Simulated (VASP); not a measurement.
# GaNi3C (Pm-3m) in VASP: single point with PBE

Aim: the single point of GaNi3C with PBE.

Program: VASP 6.6.1. These are calculated values, not measurements. Logs are shortened: lines on timing, memory, paths and dates and some standing lists are left out, and cuts for length are marked.

### Step 1. The cell of the first run

Symmetry: Pm-3m, No. 221, cubic system. Conventional cell: a = 3.776 Å, b = 3.776 Å, c = 3.776 Å, α = 90.00°, β = 90.00°, γ = 90.00°. Around Ga (site symmetry m-3m) lie 12 Ni at 2.67 Å. Ni (site symmetry 4/mmm) is surrounded by 2 C at 1.89 Å. C (site symmetry m-3m) is surrounded by 6 Ni at 1.89 Å.

The cell comes from a database or a generator and needn't be the stable form of this composition.

### Step 2. Single point, PBE, collinear spin, typed start (the database's cell and atoms)

INCAR reads:

```
PREC     = Accurate       # precision mode
ENCUT    = 520            # plane-wave cutoff, eV
EDIFF    = 1E-6           # SCF threshold, eV
ISMEAR   = 0              # smearing method
SIGMA    = 0.1            # smearing width, eV
LREAL    = F              # projectors in reciprocal space
LASPH    = T              # aspherical terms in the spheres
NELM     = 150            # most SCF steps
ALGO     = Fast           # electronic algorithm
ISIF     = 2              # what is computed and relaxed
LWAVE    = F              # write WAVECAR
LCHARG   = F              # write CHGCAR
ISPIN    = 2              # spin polarisation
MAGMOM   = 0 2 2 2 0      # initial moments
LORBIT   = 11             # projections on sites
LMAXMIX  = 4              # l up to which the mixer works
GGA      = PE             # functional
NBANDS   = 36             # bands
```

KPOINTS reads:

```
regular mesh
0
Gamma
  10 10 10
```

POSCAR reads:

```
GaNi3C
1.0
    3.7755910000      0.0000000000      0.0000000000
    0.0000000000      3.7755910000      0.0000000000
    0.0000000000      0.0000000000      3.7755910000
Ga Ni C
1 3 1
Direct
    0.5000000000      0.5000000000      0.5000000000
    0.5000000000      0.0000000000      0.0000000000
    0.0000000000      0.5000000000      0.0000000000
    0.0000000000      0.0000000000      0.5000000000
    0.0000000000      0.0000000000      0.0000000000
```

Potentials or basis: VASP PAW PBE potentials, release 64 (Ga_d, Ni, C).

The run is started by

```
cat potpaw_PBE.64/Ga_d/POTCAR potpaw_PBE.64/Ni/POTCAR potpaw_PBE.64/C/POTCAR > POTCAR
mpirun -np 1 vasp_std > vasp.out
```

OUTCAR:

```text
PREC = Accurate
   ENCUT = 520
   EDIFF = 1E-6
   ISMEAR = 0
   LREAL = F
   LASPH = T
   NELM = 150
   ISIF = 2
   ISPIN = 2
   LORBIT = 11
   GGA = PE

 ion  position               nearest neighbor table
   1  0.500  0.500  0.500-   2 2.67   3 2.67   4 2.67   2 2.67   3 2.67   2 2.67   4 2.67   2 2.67
                             3 2.67   4 2.67   3 2.67   4 2.67
   2  0.500  0.000  0.000-   5 1.89   5 1.89   4 2.67   1 2.67   1 2.67   4 2.67   1 2.67   3 2.67
                             1 2.67   3 2.67   4 2.67   3 2.67   4 2.67   3 2.67
   3  0.000  0.500  0.000-   5 1.89   5 1.89   4 2.67   1 2.67   1 2.67   4 2.67   2 2.67   4 2.67
                             2 2.67   4 2.67   1 2.67   2 2.67   1 2.67   2 2.67
   4  0.000  0.000  0.500-   5 1.89   5 1.89   3 2.67   1 2.67   2 2.67   3 2.67   2 2.67   1 2.67
                             3 2.67   3 2.67   1 2.67   2 2.67   2 2.67   1 2.67
   5  0.000  0.000  0.000-   2 1.89   3 1.89   4 1.89   4 1.89   3 1.89   2 1.89

  LATTYP: Found a simple cubic cell.
 ALAT       =     3.7755910000

  Lattice vectors:

 A1 = (   3.7755910000,   0.0000000000,   0.0000000000)
 A2 = (   0.0000000000,   3.7755910000,   0.0000000000)
 A3 = (   0.0000000000,   0.0000000000,   3.7755910000)

Analysis of symmetry for initial positions (statically):
=====================================================================
 Subroutine PRICEL returns:
 Original cell was already a primitive cell.

 Routine SETGRP: Setting up the symmetry group for a
 simple cubic supercell.

 Subroutine GETGRP returns: Found 48 space group operations
 (whereof 48 operations were pure point group operations)
 out of a pool of 48 trial point group operations.

The static configuration has the point symmetry O_h .

Analysis of symmetry for dynamics (positions and initial velocities):
=====================================================================
 Subroutine PRICEL returns:
 Original cell was already a primitive cell.

 Routine SETGRP: Setting up the symmetry group for a
 simple cubic supercell.

 Subroutine GETGRP returns: Found 48 space group operations
 (whereof 48 operations were pure point group operations)
 out of a pool of 48 trial point group operations.

The dynamic configuration has the point symmetry O_h .

Analysis of structural, dynamic, and magnetic symmetry:
=====================================================================
 Subroutine PRICEL returns:
 Original cell was already a primitive cell.

 Routine SETGRP: Setting up the symmetry group for a
 simple cubic supercell.

 Subroutine GETGRP returns: Found 48 space group operations
 (whereof 48 operations were pure point group operations)
 out of a pool of 48 trial point group operations.
[... 147 lines left out ...]

 number of electron      47.0000012 magnetization      -0.0004180

 Free energy of the ion-electron system (eV)
  ---------------------------------------------------
  ext. energy  EPLUGINS =         0.00000000
  ---------------------------------------------------
  free energy    TOTEN  =       -28.92404088 eV

  energy without entropy =      -28.91263169  energy(sigma->0) =      -28.91833629

 E-fermi :   9.1518     XC(G=0): -12.8895

 val. band max:        9.1434388314   @ k =   0.3000   0.2000   0.2000
 cond. band min:       9.1562124867   @ k =   0.3000   0.3000   0.2000
 fundamental gap:      0.0127736553
 Fermi energy:         9.1518177742

 spin component 1

 k-point     1 :       0.0000    0.0000    0.0000
  band No.  band energies     occupation
      1      -6.0577      1.00000
      2      -6.0577      1.00000
      3      -6.0271      1.00000
      4      -6.0271      1.00000
      5      -6.0271      1.00000
      6      -4.9387      1.00000
[... 901 lines left out ...]
     34      20.1797      0.00000
     35      21.8650      0.00000

 [... further k-points ...]

 spin component 2

 k-point     1 :       0.0000    0.0000    0.0000
  band No.  band energies     occupation
      1      -6.0577      1.00000
      2      -6.0577      1.00000
      3      -6.0271      1.00000
      4      -6.0271      1.00000
      5      -6.0271      1.00000
      6      -4.9388      1.00000
[... 901 lines left out ...]
     34      20.1798      0.00000
     35      21.8665      0.00000

 [... further k-points ...]

 [bands above 35 left out]

------------------------ aborting loop because EDIFF is reached ----------------------------------------

  FORCE on cell =-STRESS in cart. coord.  units (eV):
  Direction    XX          YY          ZZ          XY          YZ          ZX
  --------------------------------------------------------------------------------------
  -------------------------------------------------------------------------------------
  Total        0.5091056      0.5091056      0.5091056     -0.0000000     -0.0000000     -0.0000000
  in kB       15.1552693     15.1552693     15.1552693     -0.0000000     -0.0000000     -0.0000000
  external PRESSURE =      15.1552693 kB  Pullay stress =       0.0000000 kB

 VOLUME and BASIS-vectors are now :
 -----------------------------------------------------------------------------
  energy-cutoff  :      520.00
  volume of cell :       53.82
      direct lattice vectors                 reciprocal lattice vectors
     3.775591000  0.000000000  0.000000000     0.264859197  0.000000000  0.000000000
     0.000000000  3.775591000  0.000000000     0.000000000  0.264859197  0.000000000
     0.000000000  0.000000000  3.775591000     0.000000000  0.000000000  0.264859197

 POSITION                                       TOTAL-FORCE (eV/Angst)
 -----------------------------------------------------------------------------------
      1.88780      1.88780      1.88780         0.000000      0.000000      0.000000
      1.88780      0.00000      0.00000         0.000000      0.000000      0.000000
      0.00000      1.88780      0.00000         0.000000      0.000000      0.000000
      0.00000      0.00000      1.88780         0.000000      0.000000      0.000000
      0.00000      0.00000      0.00000         0.000000      0.000000      0.000000
 -----------------------------------------------------------------------------------
    total drift:                                0.000000      0.000000     -0.000000

  FREE ENERGIE OF THE ION-ELECTRON SYSTEM (eV)
  ---------------------------------------------------
  free  energy   TOTEN  =       -28.9240408848 eV

  energy  without entropy=      -28.9126316941  energy(sigma->0) =      -28.91833629

 total charge

# of ion       s       p       d       tot
------------------------------------------
    1        0.832   0.723   9.997  11.551
    2        0.444   0.605   8.475   9.524
    3        0.444   0.605   8.475   9.524
    4        0.444   0.605   8.475   9.524
    5        0.882   1.548   0.000   2.431
--------------------------------------------------
tot          3.047   4.085  35.421  42.553

 magnetization (x)

# of ion       s       p       d       tot
------------------------------------------
    1       -0.000   0.000   0.000   0.000
    2       -0.000  -0.000  -0.000  -0.000
    3       -0.000  -0.000  -0.000  -0.000
    4       -0.000  -0.000  -0.000  -0.000
    5       -0.000  -0.000   0.000  -0.000
--------------------------------------------------
tot         -0.000  -0.000  -0.000  -0.000
```

stdout:

```text
POSCAR found type information on POSCAR GaNiC
 POSCAR found :  3 types and       5 ions
 scaLAPACK will be used
 LDA part: xc-table for (Slater+PW92), standard interpolation
 POSCAR, INCAR and KPOINTS ok, starting setup
 FFT: planning ... GRIDC
 FFT: planning ... GRID_SOFT
 FFT: planning ... GRID
 WAVECAR not read
 entering main loop
```

Wall time 3.6 min (1 thread of Intel Xeon Platinum 8559C (Emerald Rapids), shared host); peak memory 0.28 GiB.

What came out:

| Quantity | Value |
| --- | --- |
| Free energy | -28.9240 eV |
| Pressure | 1.5 GPa |
| Band gap on the k mesh | none (metal or under the smearing width) |
| Net moment | 0.00 μB per cell |
| Valence electrons inside the program's atomic spheres | Ga 11.55; Ni 9.52; C 2.43 |

Levels at points of the mesh, in eV from the Fermi level:
Spin up:
```csv
k point,band 22,band 23,band 24,band 25,band 26,band 27
"(0.00, 0.00, 0.00)",-0.97,-0.97,-0.73,1.60,2.94,2.94
"(0.50, 0.00, 0.00)",-0.97,-0.05,-0.05,1.63,2.60,3.65
"(0.50, 0.50, 0.00)",-1.05,-0.47,-0.47,1.09,4.52,4.52
"(0.50, 0.50, 0.50)",-0.93,-0.93,-0.93,0.68,1.08,1.08
```
Spin down:
| k point | band 21 | band 22 | band 23 | band 24 | band 25 | band 26 | band 27 | band 28 |
| --- | --- | --- | --- | --- | --- | --- | --- | --- |
| (0.00, 0.00, 0.00) | -0.98 | -0.98 | -0.98 | -0.73 | 1.60 | 2.94 | 2.94 | 2.94 |
| (0.50, 0.00, 0.00) | -1.28 | -0.97 | -0.05 | -0.05 | 1.63 | 2.60 | 3.65 | 3.65 |
| (0.50, 0.50, 0.00) | -1.33 | -1.05 | -0.47 | -0.47 | 1.09 | 4.52 | 4.52 | 4.81 |
| (0.50, 0.50, 0.50) | -1.35 | -0.93 | -0.93 | -0.93 | 0.68 | 1.08 | 1.08 | 1.08 |

Caveat: the starting moments collapsed, and a magnetic state may lie lower.
